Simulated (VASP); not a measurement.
# V (Im-3m) in VASP: single point with PBE

Aim: the single point of V with PBE.

Program: VASP 6.6.1. These are calculated values, not measurements. Logs are shortened: lines on timing, memory, paths and dates and some standing lists are left out, and cuts for length are marked.

### Step 1. The cell of the first run

It takes space group Im-3m (No. 229, cubic). Conventional cell: a = 3.024 Å, b = 3.024 Å, c = 3.024 Å, α = 90.00°, β = 90.00°, γ = 90.00°. Within 3.5 Å of V (site symmetry m-3m) lie 14 V at 2.62 to 3.02 Å.

### Step 2. Single point, PBE

File INCAR:

```
SYSTEM = V
ALGO = Normal
EDIFF = 1E-6
ENCUT = 520
GGA = PE
ISIF = 2
ISMEAR = -1
LASPH = .TRUE.
LCHARG = .TRUE.
LELF = .TRUE.
LREAL = .FALSE.
LVHAR = .TRUE.
LWAVE = .FALSE.
NBANDS = 62
NELM = 100
PREC = Accurate
SIGMA = 0.08
```

File KPOINTS:

```
k-points
0
G
  8 8 8
  0 0 0
```

File POSCAR:

```
V
1.0
   -3.0240000000      3.0240000000      3.0240000000
    3.0240000000     -3.0240000000      3.0240000000
    3.0240000000      3.0240000000     -3.0240000000
V
8
Direct
    0.0000000000      0.0000000000      0.0000000000
    0.0000000000      0.0000000000      0.5000000000
    0.0000000000      0.5000000000      0.0000000000
    0.0000000000      0.5000000000      0.5000000000
    0.5000000000      0.0000000000      0.0000000000
    0.5000000000      0.0000000000      0.5000000000
    0.5000000000      0.5000000000      0.0000000000
    0.5000000000      0.5000000000      0.5000000000
```

Potentials or basis: VASP PAW PBE potentials, release 64 (V_sv).

Started as:

```
> cat potpaw_PBE.64/V_sv/POTCAR > POTCAR
> mpirun -np 1 vasp_std > vasp.out
```

OUTCAR:

```text
SYSTEM = V
   EDIFF = 1E-6
   ENCUT = 520
   GGA = PE
   ISIF = 2
   ISMEAR = -1
   LASPH = .TRUE.
   LREAL = .FALSE.
   NELM = 100
   PREC = Accurate

 ion  position               nearest neighbor table
   1  0.000  0.000  0.000-   2 2.62   3 2.62   5 2.62   8 2.62   2 2.62   3 2.62   5 2.62   8 2.62

   2  0.000  0.000  0.500-   1 2.62   4 2.62   6 2.62   7 2.62   1 2.62   4 2.62   6 2.62   7 2.62

   3  0.000  0.500  0.000-   1 2.62   4 2.62   6 2.62   7 2.62   4 2.62   1 2.62   7 2.62   6 2.62
[... 16 lines left out ...]
 A1 = (  -3.0240000000,   3.0240000000,   3.0240000000)
 A2 = (   3.0240000000,  -3.0240000000,   3.0240000000)
 A3 = (   3.0240000000,   3.0240000000,  -3.0240000000)

Analysis of symmetry for initial positions (statically):
=====================================================================
 Subroutine PRICEL returns following result:

  LATTYP: Found a body centered cubic cell.
 ALAT       =     3.0240000000

  Lattice vectors:

 A1 = (  -1.5120000000,   1.5120000000,   1.5120000000)
 A2 = (   1.5120000000,  -1.5120000000,   1.5120000000)
 A3 = (   1.5120000000,   1.5120000000,  -1.5120000000)

   8 primitive cells build up your supercell.

 Routine SETGRP: Setting up the symmetry group for a
 body centered cubic supercell.

 Subroutine GETGRP returns: Found 48 space group operations
 (whereof 48 operations were pure point group operations)
 out of a pool of 48 trial point group operations.

The static configuration has the point symmetry O_h .

Analysis of symmetry for dynamics (positions and initial velocities):
=====================================================================
 Subroutine PRICEL returns following result:

  LATTYP: Found a body centered cubic cell.
 ALAT       =     3.0240000000

  Lattice vectors:

 A1 = (  -1.5120000000,   1.5120000000,   1.5120000000)
 A2 = (   1.5120000000,  -1.5120000000,   1.5120000000)
 A3 = (   1.5120000000,   1.5120000000,  -1.5120000000)

   8 primitive cells build up your supercell.

 Routine SETGRP: Setting up the symmetry group for a
 body centered cubic supercell.

 Subroutine GETGRP returns: Found 48 space group operations
 (whereof 48 operations were pure point group operations)
 out of a pool of 48 trial point group operations.

The dynamic configuration has the point symmetry O_h .

 Subroutine INISYM returns: Found 48 space group operations
[... 97 lines left out ...]
   EDIFFG = 0.1E-04   stopping-criterion for IOM
   NSW    =      0    number of steps for IOM
   IBRION =     -1    ionic relax: 0-MD 1-quasi-New 2-CG
   NFREE  =      0    steps in history (QN), initial steepest desc. (CG)
   ISIF   =      2    stress and relaxation
   ISYM   =      2    0-nonsym 1-usesym 2-fastsym
   POTIM  = 0.5000    time-step for ionic-motion
   TEBEG  =    0.0;   TEEND  =   0.0 temperature during run
   PSTRESS=    0.0 pullay stress
   NELECT =     104.0000    total number of electrons
   NUPDOWN=      -1.0000    fix difference up-down
   EMIN   =  10.00;   EMAX   =-10.00  energy-range for DOS
   EFERMI =   0.00;   METHOD = LEGACY
   ISMEAR =    -1;   SIGMA  =   0.08  broadening in eV -4-tet -1-fermi 0-gaus
   EFERMI_NEDOS =   21; number of points for ismear=-14 and -15
   IALGO  =     38    algorithm
   IMIX   =      4    mixing-type and parameters
     AMIX     =   0.40;   BMIX     =  1.00
     AMIX_MAG =   1.60;   BMIX_MAG =  1.00
  volume/ion in A,a.u.               =      13.83        93.31
  Fermi-wavevector in a.u.,A,eV,Ry     =   1.603802  3.030747 34.996657  2.572182
  Thomas-Fermi vector in A             =   2.700408
   LORBIT       =      0    0 simple, 1 ext, 2 COOP (PROOUT), +10 PAW based schemes
   GGA     = PE    functional components
   LHFCALC =     F    Hartree Fock is set to
   AEXX    =    0.0000 exact exchange contribution
   IVDW    =     0    specifies the selected vdW correction
   LEPSILON=     F    determine dielectric tensor
   LRPA    =     F    only Hartree local field effects (RPA)
 non-spin polarized calculation
  energy-cutoff  :      520.00
  volume of cell :      110.61
 maximum number of plane-waves:      3043
   NGX = 19   NGY = 19   NGZ = 19

 number of electron     103.9999961 magnetization

 Free energy of the ion-electron system (eV)
  ---------------------------------------------------
  ext. energy  EPLUGINS =         0.00000000
  ---------------------------------------------------
  free energy    TOTEN  =       -72.04103224 eV

  energy without entropy =      -71.72185743  energy(sigma->0) =      -71.88144484

 E-fermi :   9.3943     XC(G=0): -12.7639

 val. band max:        9.3941851370   @ k =   0.2500   0.0000   0.0000
 cond. band min:       9.4032242854   @ k =   0.5000   0.5000   0.2500
 fundamental gap:      0.0090391484
 Fermi energy:         9.3943216327

 k-point     1 :       0.0000    0.0000    0.0000
  band No.  band energies     occupation
      1     -54.3686      2.00000
      2     -54.1905      2.00000
      3     -54.1905      2.00000
      4     -54.1905      2.00000
      5     -54.1905      2.00000
      6     -54.1905      2.00000
[... 1549 lines left out ...]
     61      10.9096      0.00000
     62      11.0032      0.00000

 [... further k-points ...]

------------------------ aborting loop because EDIFF is reached ----------------------------------------

  FORCE on cell =-STRESS in cart. coord.  units (eV):
  Direction    XX          YY          ZZ          XY          YZ          ZX
  --------------------------------------------------------------------------------------
  -------------------------------------------------------------------------------------
  Total       -2.8801378     -2.8801378     -2.8801378      0.0000000      0.0000000     -0.0000000
  in kB      -41.7175214    -41.7175214    -41.7175214      0.0000000      0.0000000     -0.0000000
  external PRESSURE =     -41.7175214 kB  Pullay stress =       0.0000000 kB

 VOLUME and BASIS-vectors are now :
 -----------------------------------------------------------------------------
  energy-cutoff  :      520.00
  volume of cell :      110.61
      direct lattice vectors                 reciprocal lattice vectors
    -3.024000000  3.024000000  3.024000000     0.000000000  0.165343915  0.165343915
     3.024000000 -3.024000000  3.024000000     0.165343915  0.000000000  0.165343915
     3.024000000  3.024000000 -3.024000000     0.165343915  0.165343915  0.000000000

 POSITION                                       TOTAL-FORCE (eV/Angst)
 -----------------------------------------------------------------------------------
      0.00000      0.00000      0.00000        -0.000000      0.000000     -0.000000
      1.51200      1.51200     -1.51200        -0.000000      0.000000      0.000000
      1.51200     -1.51200      1.51200         0.000000     -0.000000      0.000000
      3.02400      0.00000      0.00000         0.000000      0.000000     -0.000000
     -1.51200      1.51200      1.51200         0.000000     -0.000000      0.000000
      0.00000      3.02400      0.00000        -0.000000      0.000000      0.000000
      0.00000      0.00000      3.02400         0.000000     -0.000000     -0.000000
      1.51200      1.51200      1.51200        -0.000000      0.000000     -0.000000
 -----------------------------------------------------------------------------------
    total drift:                                0.000000     -0.000000      0.000000

  FREE ENERGIE OF THE ION-ELECTRON SYSTEM (eV)
  ---------------------------------------------------
  free  energy   TOTEN  =       -72.0410322445 eV

  energy  without entropy=      -71.7218574297  energy(sigma->0) =      -71.88144484
```

OSZICAR:

```text
N       E                     dE             d eps       ncg     rms          rms(c)
DAV:   1     0.172406397016E+04    0.17241E+04   -0.60551E+04  3612   0.197E+03
DAV:   2     0.196813825829E+02   -0.17044E+04   -0.16782E+04  3596   0.678E+02
DAV:   3    -0.801480092096E+02   -0.99829E+02   -0.96378E+02  4828   0.180E+02
DAV:   4    -0.834891793654E+02   -0.33412E+01   -0.32729E+01  4496   0.290E+01
DAV:   5    -0.835546155125E+02   -0.65436E-01   -0.65260E-01  4384   0.410E+00    0.499E+01
DAV:   6    -0.721888331704E+02    0.11366E+02   -0.59236E+01  3774   0.466E+01    0.424E+00
DAV:   7    -0.721058198503E+02    0.83013E-01   -0.76896E-01  4216   0.520E+00    0.236E+00
DAV:   8    -0.720413938816E+02    0.64426E-01   -0.80122E-02  4308   0.224E+00    0.364E-01
DAV:   9    -0.720409949351E+02    0.39895E-03   -0.66327E-03  4280   0.517E-01    0.774E-02
DAV:  10    -0.720410438269E+02   -0.48892E-04   -0.19609E-04  4608   0.794E-02    0.345E-02
DAV:  11    -0.720410288957E+02    0.14931E-04   -0.54506E-05  4260   0.413E-02    0.363E-03
DAV:  12    -0.720410314121E+02   -0.25164E-05   -0.82271E-07  2666   0.664E-03    0.713E-04
DAV:  13    -0.720410322445E+02   -0.83246E-06   -0.11156E-07  2334   0.201E-03
   1 F= -.72041032E+02 E0= -.71881445E+02  d E =-.319175E+00
```

stdout:

```text
POSCAR found type information on POSCAR V
 POSCAR found :  1 types and       8 ions
 scaLAPACK will be used
 LDA part: xc-table for (Slater+PW92), standard interpolation
 POSCAR, INCAR and KPOINTS ok, starting setup
 FFT: planning ... GRIDC
 FFT: planning ... GRID_SOFT
 FFT: planning ... GRID
 WAVECAR not read
 entering main loop
```

Wall time 3.6 min (1 thread of AMD EPYC 7R43 (Zen 3), shared host); peak memory 0.27 GiB.

Results:

| Property | Result |
| --- | --- |
| Free energy | -72.0410 eV |
| Pressure | -4.2 GPa |
| Band gap on the k mesh | zero (band 52 reaches 10.93 eV, above the bottom of band 53 at 8.67 eV) |
